This climb looks for the cheapest density functional that gets two properties of Al₃Sc right: the edge of its cubic cell and its density. The calculations hold the nuclei motionless, which the sample did not.

The target is a mean miss of 0.5 % or less over these two quantities. Zero-point motion and heating to room temperature lengthen a lattice by roughly 0.1 to 0.5 %, as recalled, so a static calculation cannot be asked to come much closer than half a percent. The density is the harsher test, since it changes three times as fast as the length; if the lengthening is large, even an exact static result would miss the target.

The measurements come from "Creep properties of Al3Sc and Al3(Sc, X) intermetallics" (2000, Acta Materialia, PII S1359-6454(00)00142-7), a study of high-temperature deformation that also characterised its alloys:

| quantity, as the paper describes it | measured | unit | conditions | method | source |
| --- | --- | --- | --- | --- | --- |
| a: cubic lattice parameter a | 4.1026 ± 0.0007 | Å | – | powder X-ray diffraction; arc-melted and homogenized, 74.8 at.% Al | this paper |
| density: mass density | 3.024 ± 0.007 | g/cm³ | – | Archimedes method in distilled water; arc-melted and homogenized polycrystal, 74.8 at.% Al | this paper |

The alloy was made slightly poor in aluminium on purpose. Al₃Sc tolerates almost no deviation from its composition, and the paper found the surplus scandium in small precipitates, so the main phase should be close to the ideal crystal. The authors also report that their lattice constant agrees well with earlier work.

**First rung: LDA**

The model is the ordered L1₂ cell, with scandium at the corners of the cube and aluminium at the face centres. Symmetry fixes every atom, which leaves the edge as the only unknown. Density-functional theory suits this task because the edge follows from the total energy of the electronic ground state. LDA, the simplest functional, treats each point as part of a uniform electron gas. It usually binds too strongly, so a short edge is expected. The VASP run below starts from a cell that was already relaxed, so that the plane-wave basis fits the final volume.

Input:

```
=== INCAR ===
PREC = Accurate ; ENCUT = 600
EDIFF = 1E-7 ; ISMEAR = 1
SIGMA = 0.1 ; LREAL = False
LASPH = True ; NELM = 80
ALGO = Normal ; ISIF = 3
LWAVE = False ; LCHARG = False
IBRION = 2 ; NSW = 90
EDIFFG = -0.005
=== KPOINTS ===
regular mesh
0
Gamma
  10 10 10
=== POSCAR ===
ScAl3
1.0
    4.0334506892     -0.0000000000      0.0000000000
   -0.0000000000      4.0334506892     -0.0000000000
    0.0000000000      0.0000000000      4.0334506892
  Sc              Al
     1     3
Direct
     0.0000000000000000    0.0000000000000000    0.0000000000000000
     0.5000000000000000    0.0000000000000000    0.5000000000000000
     0.0000000000000000    0.5000000000000000    0.5000000000000000
     0.5000000000000000    0.5000000000000000    0.0000000000000000
=== PAW datasets ===
Sc_sv Al (LDA set)
[the cell comes from an earlier relaxation]
```

Run as:

```
mpirun -np 1 vasp_std > vasp.out
```

What it prints ([...] marks what is left out):

```
--- OSZICAR ---
N       E                     dE             d eps       ncg     rms          rms(c)
[...]
DAV:  12    -0.212903804734E+02    0.36028E-05   -0.15180E-05  2618   0.490E-02    0.306E-03
DAV:  13    -0.212903804723E+02    0.10918E-08   -0.52026E-07  2004   0.934E-03
   1 F= -.21290380E+02 E0= -.21290632E+02  d E =-.212904E+02
--- OUTCAR ---
 Subroutine INISYM returns: Found 48 space group operations
 Found     56 irreducible k-points:
[...]
  in kB       -0.0194230     -0.0194230     -0.0194230      0.0000000     -0.0000000     -0.0000000
  external PRESSURE =      -0.0194230 kB  Pullay stress =       0.0000000 kB
[...]
 VOLUME and BASIS-vectors are now :
  energy-cutoff  :      600.00
  volume of cell :       65.62
      direct lattice vectors                 reciprocal lattice vectors
     4.033450689  0.000000000  0.000000000     0.247926671  0.000000000  0.000000000
     0.000000000  4.033450689  0.000000000     0.000000000  0.247926671  0.000000000
     0.000000000  0.000000000  4.033450689     0.000000000  0.000000000  0.247926671
[...]
 POSITION                                       TOTAL-FORCE (eV/Angst)
      0.00000      0.00000      0.00000         0.000000      0.000000      0.000000
      2.01673      0.00000      2.01673         0.000000      0.000000      0.000000
      0.00000      2.01673      2.01673         0.000000      0.000000      0.000000
      2.01673      2.01673      0.00000         0.000000      0.000000      0.000000
[...]
  FREE ENERGIE OF THE ION-ELECTRON SYSTEM (eV)
  free  energy   TOTEN  =       -21.2903804723 eV
  energy  without entropy=      -21.2911337612  energy(sigma->0) =      -21.29063157
[...]
 reached required accuracy - stopping structural energy minimisation
[...]
```

It took 14 s of wall time (14 s of CPU time) on 1 MPI rank of Intel Xeon 6975P-C (Granite Rapids), shared host; peak memory 0.2 GiB.

`ISIF = 3` lets the cell change, and `ISMEAR = 1` with `SIGMA = 0.1` smooths the partly filled bands of a metal. With all forces zero by symmetry, the line to check is `external PRESSURE`, which is close to zero. The edge is read from the last `direct lattice vectors`. The density is the mass of one scandium and three aluminium atoms divided by `volume of cell`.

LDA gives 4.033 Å, 1.7 % too short, and a density 5.4 % too high. The mean miss is about 3.5 %, far outside the target. Zero-point and thermal lengthening would make up at most about 0.5 of the 1.7 percentage points missing from the edge, so most of the error belongs to the functional. The next rung should weaken the binding and lengthen the cell.

**Second rung: PBE**

PBE adds the gradient of the electron density, which favours uneven densities and so usually expands a lattice. For a cell of four atoms this should cost little more than LDA. The functional and its matching PAW datasets change, while the cutoff and mesh stay the same.

The input, as changes against the previous one (- removed, + added):

```diff
+INCAR: GGA = PE
-POSCAR: 4.03345 -0.00000 0.00000
-POSCAR: -0.00000 4.03345 -0.00000
-POSCAR: 0.00000 0.00000 4.03345
+POSCAR: 4.10527 -0.00000 0.00000
+POSCAR: -0.00000 4.10527 0.00000
+POSCAR: -0.00000 0.00000 4.10527
-PAW: Sc_sv Al (LDA set)
+PAW: Sc_sv Al (PBE set)
```

Command:

```
mpirun -np 1 vasp_std > vasp.out
```

Output ([...] marks what is left out):

```
--- OSZICAR ---
N       E                     dE             d eps       ncg     rms          rms(c)
[...]
DAV:  13    -0.192982297560E+02   -0.10480E-06   -0.81089E-07  2116   0.112E-02    0.236E-03
DAV:  14    -0.192982298073E+02   -0.51331E-07   -0.34695E-07  1740   0.679E-03
   1 F= -.19298230E+02 E0= -.19298412E+02  d E =-.192982E+02
--- OUTCAR ---
 Subroutine INISYM returns: Found 48 space group operations
 Found     56 irreducible k-points:
[...]
  in kB        0.0786334      0.0786334      0.0786334      0.0000000      0.0000000      0.0000000
  external PRESSURE =       0.0786334 kB  Pullay stress =       0.0000000 kB
[...]
 VOLUME and BASIS-vectors are now :
  energy-cutoff  :      600.00
  volume of cell :       69.19
      direct lattice vectors                 reciprocal lattice vectors
     4.105271913  0.000000000  0.000000000     0.243589224  0.000000000  0.000000000
     0.000000000  4.105271913  0.000000000     0.000000000  0.243589224  0.000000000
     0.000000000  0.000000000  4.105271913     0.000000000  0.000000000  0.243589224
[...]
 POSITION                                       TOTAL-FORCE (eV/Angst)
      0.00000      0.00000      0.00000         0.000000      0.000000      0.000000
      2.05264      0.00000      2.05264         0.000000      0.000000      0.000000
      0.00000      2.05264      2.05264         0.000000      0.000000      0.000000
      2.05264      2.05264      0.00000         0.000000      0.000000      0.000000
[...]
  FREE ENERGIE OF THE ION-ELECTRON SYSTEM (eV)
  free  energy   TOTEN  =       -19.2982298073 eV
  energy  without entropy=      -19.2987774769  energy(sigma->0) =      -19.29841236
[...]
 reached required accuracy - stopping structural energy minimisation
[...]
```

It took 62 s of wall time (61 s of CPU time) on 1 MPI rank of Intel Xeon Platinum 8559C (Emerald Rapids), shared host; peak memory 0.24 GiB.

The remaining pressure, 0.08 kB, is harmless: in a metal of ordinary stiffness it alters the edge by less than one part in ten thousand. Counting the first relaxations, the whole route took about one CPU minute with LDA and three with PBE, on different processors, so cost gives no reason to stop at the lower rung.

| quantity | unit | measured | LDA: value, miss | PBE: value, miss |
| --- | --- | --- | --- | --- |
| lattice constant a | Å | 4.1026 ± 0.0007 | 4.033, −0.069 (−1.7 %) | 4.105, +0.003 (+0.1 %) |
| mass density (Archimedes against ideal crystal) | g/cm³ | 3.024 ± 0.007 | 3.186, +0.162 (+5.4 %) | 3.022, −0.002 (−0.1 %) |

PBE meets the target with a miss of 0.1 % on each row, and the climb stops here.

**Is the agreement earned?**

The two hits are really one. At fixed composition the computed density follows from the edge alone, so the second row tests the sample more than the functional. PBE's cell has 0.2 % more volume than the measured one, yet its density is only 0.1 % below the measured value. The sample is thus very slightly lighter than its own X-ray cell implies, by less than the error of the density measurement.

Pores would act in that direction, and the paper did find small voids. It also tested their effect by pressing the alloy hot under high pressure. The voids shrank visibly, but the density of the binary alloy stayed at 3.024 g/cm³. Before pressing, the homogenized specimens had already reached 99.80 ± 0.10 % of the ideal 3.03 g/cm³, a value the paper took from earlier work. Porosity therefore matters little to the verdict.

The motion of the nuclei matters more. If the rough allowance is added to the computed edge, PBE's excess grows from 0.1 % to between 0.2 and 0.6 %, and its density falls short by 0.4 to 1.6 %. The mean miss would then lie between roughly 0.3 and 1 %, inside the target only if the lengthening is small. Some cancellation between a slightly long static lattice and the missing motion is therefore likely.

Three further functionals were run, and they cover both rows:

| quantity | unit | measured | PBE+D3(BJ): value, miss | PBEsol: value, miss | RPBE: value, miss |
| --- | --- | --- | --- | --- | --- |
| lattice constant a | Å | 4.1026 ± 0.0007 | 4.049, −0.054 (−1.3 %) | 4.073, −0.030 (−0.7 %) | 4.136, +0.034 (+0.8 %) |
| mass density (Archimedes against ideal crystal) | g/cm³ | 3.024 ± 0.007 | 3.149, +0.125 (+4.1 %) | 3.095, +0.071 (+2.3 %) | 2.954, −0.070 (−2.3 %) |

RPBE, which responds more strongly to density gradients, makes the cell too long, and the thermal allowance would make it longer still. The D3(BJ) correction shortens PBE's edge by 0.056 Å and spoils the agreement. A plausible reason is that its pairwise attraction takes no account of screening by the conduction electrons. With the allowance added, the edge would still be about 0.8 to 1.2 % short.

PBEsol, designed with the lattices of solids in mind, is 0.7 % short as it stands and would be 0.2 to 0.6 % short after the allowance. That is the same range as PBE's, with the opposite sign. A small lengthening would favour PBE and a large one PBEsol, so these data alone do not rank the two. For a compound made mostly of light aluminium atoms the upper part of the range is the more likely, which would tilt the balance towards PBEsol. A relaxation with AM05 was planned but did not finish in time.

The largest doubt is how much this particular lattice lengthens between motionless nuclei and the temperature of the diffraction measurement, which the paper does not state and which was presumably near room temperature. Phonon calculations at several volumes, with both PBE and PBEsol, would replace the rough allowance by a number. Until then, PBE's 0.1 % is best read as hiding an error of roughly 0.2 to 0.6 % in the edge.

Results with r2SCAN are not shown here.
